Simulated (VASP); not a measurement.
## TePb with PBE + D3(BJ): from relaxation to properties

What structure and properties does PBE + D3(BJ) give TePb, and how near are they to the measured ones? The steps: full relaxation (PBE + D3(BJ)), single point with fields (PBE + D3(BJ)), band structure (PBE + D3(BJ)), density of states (PBE + D3(BJ)), zone-centre phonons (PBE + D3(BJ)) and electric field gradients (PBE + D3(BJ)). Left out of this account: 1 further run (dielectric: a response that the mesh can't converge at so small a gap). The start is a cell from a database of measured crystal structures.

Main program and level: VASP 6.6.1; PBE with D3(BJ); plane waves and PAW (Te, Pb_d).

**What experiment says.**

“Correlated local dipoles in PbTe” (2017, arxiv:1709.02863) reports for PbTe, rocksalt, by single-crystal x-ray diffraction (melt-grown single-crystal fragment, about 42 um across, 125 K): lattice constant a (cubic lattice constant a at 125 K) 6.4397 ± 0.0001 Å.

For PbTe, rock salt (bulk crystal, 5 K), “Lattice Properties of PbX (X = S, Se, Te): Experimental Studies and ab initio Calculations Including Spin-Orbit Effects” (2008, arxiv:0808.3152) quotes earlier work: infrared mode (TO at Gamma) 18 cm⁻¹ [soft, strongly anharmonic mode near a ferroelectric instability].

## 1. Set-up

Before any relaxation, the start is as follows. It takes space group Fm-3m (No. 225, cubic). Conventional cell: a = 6.462 Å, b = 6.462 Å, c = 6.462 Å, α = 90.00°, β = 90.00°, γ = 90.00°. Nearest to Te lie 6 Pb at 3.23 Å. Nearest to Pb lie 6 Te at 3.23 Å. Farther neighbours and most contacts between anions are not listed.

Coordinates:

```cif
data_structure
_symmetry_space_group_name_H-M 'P 1'
_symmetry_Int_Tables_number 1
_cell_length_a 4.5693
_cell_length_b 4.5693
_cell_length_c 4.5693
_cell_angle_alpha 60.000
_cell_angle_beta 60.000
_cell_angle_gamma 60.000
_cell_volume 67.46
loop_
_atom_site_label
_atom_site_type_symbol
_atom_site_fract_x
_atom_site_fract_y
_atom_site_fract_z
_atom_site_occupancy
Te1 Te 0.50000 0.50000 0.50000 1
Pb2 Pb 0.00000 0.00000 0.00000 1
```

## 2. Full relaxation (PBE + D3(BJ))

The start need not lie at this functional's minimum. ISIF = 3 frees volume, shape and positions, and EDIFFG sets the threshold on forces and stress at which the search stops. PBE, the usual starting point, adds the gradient of the density. A dispersion term adds the long-range attraction that semilocal functionals lack. D3 with Becke-Johnson damping keeps a finite attraction at short range.

Input file INCAR:

```
SYSTEM = TePb
PREC = Accurate
ENCUT = 400
EDIFF = 1E-06
NELM = 100
ISMEAR = 0
SIGMA = 0.05
LREAL = .FALSE.
ALGO = Normal
GGA = PE
IVDW = 12
NBANDS = 16
LORBIT = 11
LWAVE = .FALSE.
LCHARG = .FALSE.
KPAR = 2
IBRION = 2
NSW = 60
ISIF = 3
EDIFFG = -0.01
```

Input file POSCAR:

```
TePb
1.0
    0.0000000000      3.2310000000      3.2310000000
    3.2310000000      0.0000000000      3.2310000000
    3.2310000000      3.2310000000      0.0000000000
Te Pb
1 1
Direct
    0.5000000000      0.5000000000      0.5000000000
    0.0000000000      0.0000000000      0.0000000000
```

Input file KPOINTS:

```
Automatic mesh
0
Gamma
5 5 5
0 0 0
```

The projector-augmented-wave data sets are Te and Pb_d (PBE family, release 64).

Started as:

```console
mpirun -np 2 vasp_std
```

The log of the run:

```text
[banner, memory and clock lines left out]
running    2 mpi-ranks, on    1 nodes
 distrk:  each k-point on    1 cores,    2 groups
 distr:  one band on    1 cores,    1 groups

 POSCAR found type information on POSCAR TePb
 POSCAR found :  2 types and       2 ions
 LDA part: xc-table for (Slater+PW92), standard interpolation
 POSCAR, INCAR and KPOINTS ok, starting setup
 FFT: planning ... GRIDC
 FFT: planning ... GRID_SOFT
 FFT: planning ... GRID
 WAVECAR not read
 entering main loop
       N       E                     dE             d eps       ncg     rms          rms(c)
DAV:   1     0.136060329970E+03    0.13606E+03   -0.84312E+03   320   0.101E+03
DAV:   2     0.898152238370E+00   -0.13516E+03   -0.13237E+03   352   0.280E+02
DAV:   3    -0.743014955114E+01   -0.83283E+01   -0.83139E+01   424   0.772E+01
DAV:   4    -0.762120136371E+01   -0.19105E+00   -0.19103E+00   448   0.137E+01
DAV:   5    -0.762431943875E+01   -0.31181E-02   -0.31180E-02   424   0.137E+00    0.341E+00
DAV:   6    -0.750448994208E+01    0.11983E+00   -0.28010E-01   480   0.384E+00    0.214E+00
DAV:   7    -0.750104113366E+01    0.34488E-02   -0.83324E-02   392   0.145E+00    0.913E-01
DAV:   8    -0.750274715212E+01   -0.17060E-02   -0.91897E-03   392   0.983E-01    0.144E-01
DAV:   9    -0.750275943625E+01   -0.12284E-04   -0.10210E-03   472   0.331E-01    0.468E-02
DAV:  10    -0.750277902487E+01   -0.19589E-04   -0.12425E-04   352   0.860E-02    0.230E-02
DAV:  11    -0.750278739764E+01   -0.83728E-05   -0.33082E-05   408   0.416E-02    0.156E-02
DAV:  12    -0.750278734605E+01    0.51589E-07   -0.19074E-06   352   0.111E-02
   1 F= -.83074541E+01 E0= -.83074541E+01  d E =-.830745E+01
 curvature:   0.00 expect dE= 0.000E+00 dE for cont linesearch  0.000E+00
 trial: gam= 0.00000 g(F)=  0.634E-60 g(S)=  0.974E-04 ort = 0.000E+00 (trialstep = 0.100E+01)
 search vector abs. value=  0.974E-04
 bond charge predicted
       N       E                     dE             d eps       ncg     rms          rms(c)
DAV:   1    -0.750631312982E+01   -0.35257E-02   -0.39146E-02   408   0.319E+00    0.191E-01
DAV:   2    -0.750524330670E+01    0.10698E-02   -0.20501E-03   400   0.752E-01    0.707E-02
DAV:   3    -0.750504952927E+01    0.19378E-03   -0.78408E-04   408   0.423E-01    0.147E-02
DAV:   4    -0.750504843538E+01    0.10939E-05   -0.12959E-05   344   0.338E-02    0.109E-02
DAV:   5    -0.750504600253E+01    0.24328E-05   -0.34007E-06   384   0.163E-02    0.290E-03
DAV:   6    -0.750504594911E+01    0.53423E-07   -0.23394E-07   168   0.753E-03
   2 F= -.83075002E+01 E0= -.83075002E+01  d E =-.461681E-04
 trial-energy change:   -0.000046  1 .order   -0.000041   -0.000097    0.000016
 step:   0.8878(harm=  0.8592)  dis= 0.00000  next Energy=    -8.307501 (dE=-0.471E-04)
 reached required accuracy - stopping structural energy minimisation
```

Wall time 7.2 s (2 MPI ranks of Intel Xeon 6975P-C (Granite Rapids), shared host); peak memory 0.33 GiB; 13 s of CPU time.

Lines that name or quote the potential files are left out of all logs, and their timing lines are given in words.

Parts of OUTCAR (step 2):

```text
ion  position               nearest neighbor table
   1  0.500  0.500  0.500-   2 3.23   2 3.23   2 3.23   2 3.23   2 3.23   2 3.23
   2  0.000  0.000  0.000-   1 3.23   1 3.23   1 3.23   1 3.23   1 3.23   1 3.23

  LATTYP: Found a face centered cubic cell.
 ALAT       =     6.4620000000

 Subroutine GETGRP returns: Found 48 space group operations
 (whereof 48 operations were pure point group operations)

The static configuration has the point symmetry O_h .

 Found     10 irreducible k-points:

   k-points           NKPTS =     10   k-points in BZ     NKDIM =     10   number of bands    NBANDS=     16

   dimension x,y,z NGX =    30 NGY =   30 NGZ =   30
   dimension x,y,z NGXF=    60 NGYF=   60 NGZF=   60

   ENCUT  =  400.0 eV  29.40 Ry    5.42 a.u.   7.45  7.45  7.45*2*pi/ulx,y,z

   NELECT =      20.0000    total number of electrons

 k-points in reciprocal lattice and weights: Automatic mesh
   0.00000000  0.00000000  0.00000000       0.008
   0.20000000  0.00000000  0.00000000       0.064
   0.40000000  0.00000000  0.00000000       0.064
   0.20000000  0.20000000  0.00000000       0.048
   0.40000000  0.20000000  0.00000000       0.192
  -0.40000000  0.20000000  0.00000000       0.192
  -0.20000000  0.20000000  0.00000000       0.096
   0.40000000  0.40000000  0.00000000       0.048
  -0.40000000  0.40000000  0.00000000       0.096
  -0.40000000  0.40000000  0.20000000       0.192

 Edisp (eV)   -0.80467

 average (electrostatic) potential at core
       1 -88.2453       2 -91.6826

 E-fermi :   5.7318

 k-point     1 :       0.0000    0.0000    0.0000
  band No.  band energies     occupation
    ...
      6      -6.4075      2.00000
      7      -0.0126      2.00000
      8       4.2527      2.00000
      9       4.2527      2.00000
     10       4.2527      2.00000
     11       9.6645      0.00000
     12       9.6645      0.00000
     13       9.6645      0.00000
     14      11.3914      0.00000
     15      11.3914      0.00000
    ...

 k-point     2 :       0.2000    0.0000    0.0000
  band No.  band energies     occupation
    ...
      6      -6.0710      2.00000
      7      -0.9976      2.00000
      8       4.3563      2.00000
      9       4.3563      2.00000
     10       4.7604      2.00000
     11       8.1692      0.00000
     12       8.4522      0.00000
     13       8.4522      0.00000
     14      11.3289      0.00000
     15      12.1060      0.00000
    ...

 k-point     3 :       0.4000    0.0000    0.0000
  band No.  band energies     occupation
    ...
      6      -5.2290      2.00000
      7      -2.6194      2.00000
      8       4.6348      2.00000
      9       4.6348      2.00000
     10       5.4104      2.00000
     11       6.6383      0.00000
     12       7.0909      0.00000
     13       7.0909      0.00000
     14      12.9315      0.00000
     15      13.9765      0.00000
    ...

 Edisp (eV)   -0.80245

  Total      -0.00601    -0.00601    -0.00601     0.00000    -0.00000    -0.00000
  in kB      -0.14243    -0.14243    -0.14243     0.00000    -0.00000    -0.00000
  external pressure =       -0.14 kB  Pullay stress =        0.00 kB

  energy-cutoff  :      400.00
  volume of cell :       67.64
      direct lattice vectors                 reciprocal lattice vectors
     0.000000000  3.233859843  3.233859843    -0.154613998  0.154613998  0.154613998
     3.233859843  0.000000000  3.233859843     0.154613998 -0.154613998  0.154613998
     3.233859843  3.233859843 -0.000000000     0.154613998  0.154613998 -0.154613998

 POSITION                                       TOTAL-FORCE (eV/Angst)
 -----------------------------------------------------------------------------------
      3.23386      3.23386      3.23386        -0.000000      0.000000      0.000000
      6.46772      3.23386      3.23386         0.000000     -0.000000     -0.000000
 -----------------------------------------------------------------------------------
    total drift:                                0.000000      0.000000      0.000000

  FREE ENERGIE OF THE ION-ELECTRON SYSTEM (eV)
  ---------------------------------------------------
  free  energy   TOTEN  =        -8.3075002297 eV

  energy  without entropy=       -8.3075002297  energy(sigma->0) =       -8.30750023

 reached required accuracy - stopping structural energy minimisation

 total charge
# of ion       s       p       d       tot
------------------------------------------
    1        1.375   2.001   0.018   3.395
    2        1.460   0.577   9.833  11.870
--------------------------------------------------
tot          2.836   2.579   9.851  15.265

[... 3 further parts left out ...]
```

CONTCAR:

```
TePb
   1.00000000000000
     0.0000000000000000    3.2338598427996321    3.2338598427996321
     3.2338598427996321    0.0000000000000000    3.2338598427996321
     3.2338598427996321    3.2338598427996321   -0.0000000000000000
  Te              Pb
     1     1
Direct
     0.5000000000000000    0.5000000000000000    0.5000000000000000
     0.0000000000000000    1.0000000000000000    1.0000000000000000
```

The gap is read on the k-mesh alone, so it is an upper bound where the band edges lie off the mesh. The run keeps the 48 symmetry operations of its start, so it cannot find a distortion of lower symmetry.

Little changed from the start: no atom moved by 0.005 Å and no cell edge by 0.1 %.

This step gave:

| Property | Result |
| --- | --- |
| electrons | 20 |
| bands | 16 |
| irreducible k-points | 10 |
| symmetry operations | 48 |
| free energy (TOTEN) | -8.308 eV |
| Fermi energy | 5.732 eV |
| pressure | -0.01424 GPa |
| metallic | no |
| valence top at k | -0.2, 0.2, 0 |
| conduction bottom at k | 0.4, 0, 0 |
| least direct gap at k | 0.4, 0, 0 |
| SCF cycles over all ionic steps | 18 |
| gap on the k-mesh | 1.209 eV |
| least direct gap on the k-mesh | 1.228 eV |

It ends with forces that vanish by symmetry and a pressure of -0.01 GPa. The volume lies +0.3 % from that of the database's start.

[end of part 1 of 4]

[Lines on the potential files, build, host, timing and source positions are cut from VASP's logs without a mark.]

[Logs are printed without paths, hosts, clocks, repeated set-up lines and the standing remarks that a program may print on its own settings, such as how far it seeks lower states.]

[Hosts, paths, dates, database ids (printed as entryN), source tags and the programs' standing remarks are cut or masked in the printed files.]

[A measured line is paired with the nearest computed mode of its activity, which favours agreement.]

[In band tables of VASP the shares of atoms and orbitals are scaled to a sum of 1 inside the atoms' spheres.]
